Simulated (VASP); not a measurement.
## Au3N: single point with PBE

The system is Au3N, a slab with vacuum.

```
Au N
1.0
     2.94020    0.00000    0.00000
     0.00000    2.94020    0.00000
     0.00000    0.00000   21.11292
Au N
3 1
Direct
  0.50000 0.50000 0.18946
  0.00000 0.00000 0.28686
  0.50000 0.50000 0.38426
  0.50000 0.50000 0.50883
```

The cell isn't the ideal one: N at 0/6 of the diagonal of the surface cell, 2.63 Å above the top plane.

```yaml
Program: VASP 6.6.1
Task: single point
Functional: PBE
Potentials_or_basis: VASP PAW PBE potentials, release 64 (Au, N)
Cutoff: 520 eV
k_mesh: 9 × 9 × 1
Occupations: gaussian, width 0.1 eV
Spin: no spin polarisation
```

| Quantity | Value |
| --- | --- |
| Largest force | 1.736 eV/Å |
| Band gap on the k mesh | none (metal or under the smearing width) |
| Work function of the upper face | 7.68 eV |
| Work function of the lower face | 5.10 eV |

Forces in eV/Å, atoms in the order of the input:
```
Au   0.000  0.000  0.093
Au   0.000  0.000 -0.061
Au   0.000  0.000  1.704
N    0.000  0.000 -1.736
```

Levels at points of the mesh, in eV from the Fermi level:
```
           k point  band 16  band 17  band 18  band 19  band 20  band 21  band 22  band 23
(0.00, 0.00, 0.00)    -1.67    -1.65    -1.65    -1.46     0.47     0.96     0.96     3.27
```

It took 2 min on 1 thread of Intel(R) Xeon(R) Platinum 8488C (Sapphire Rapids), on a shared host, peak memory 0.3 GiB.

The run has no spin-orbit coupling, so splittings on Au are missing.
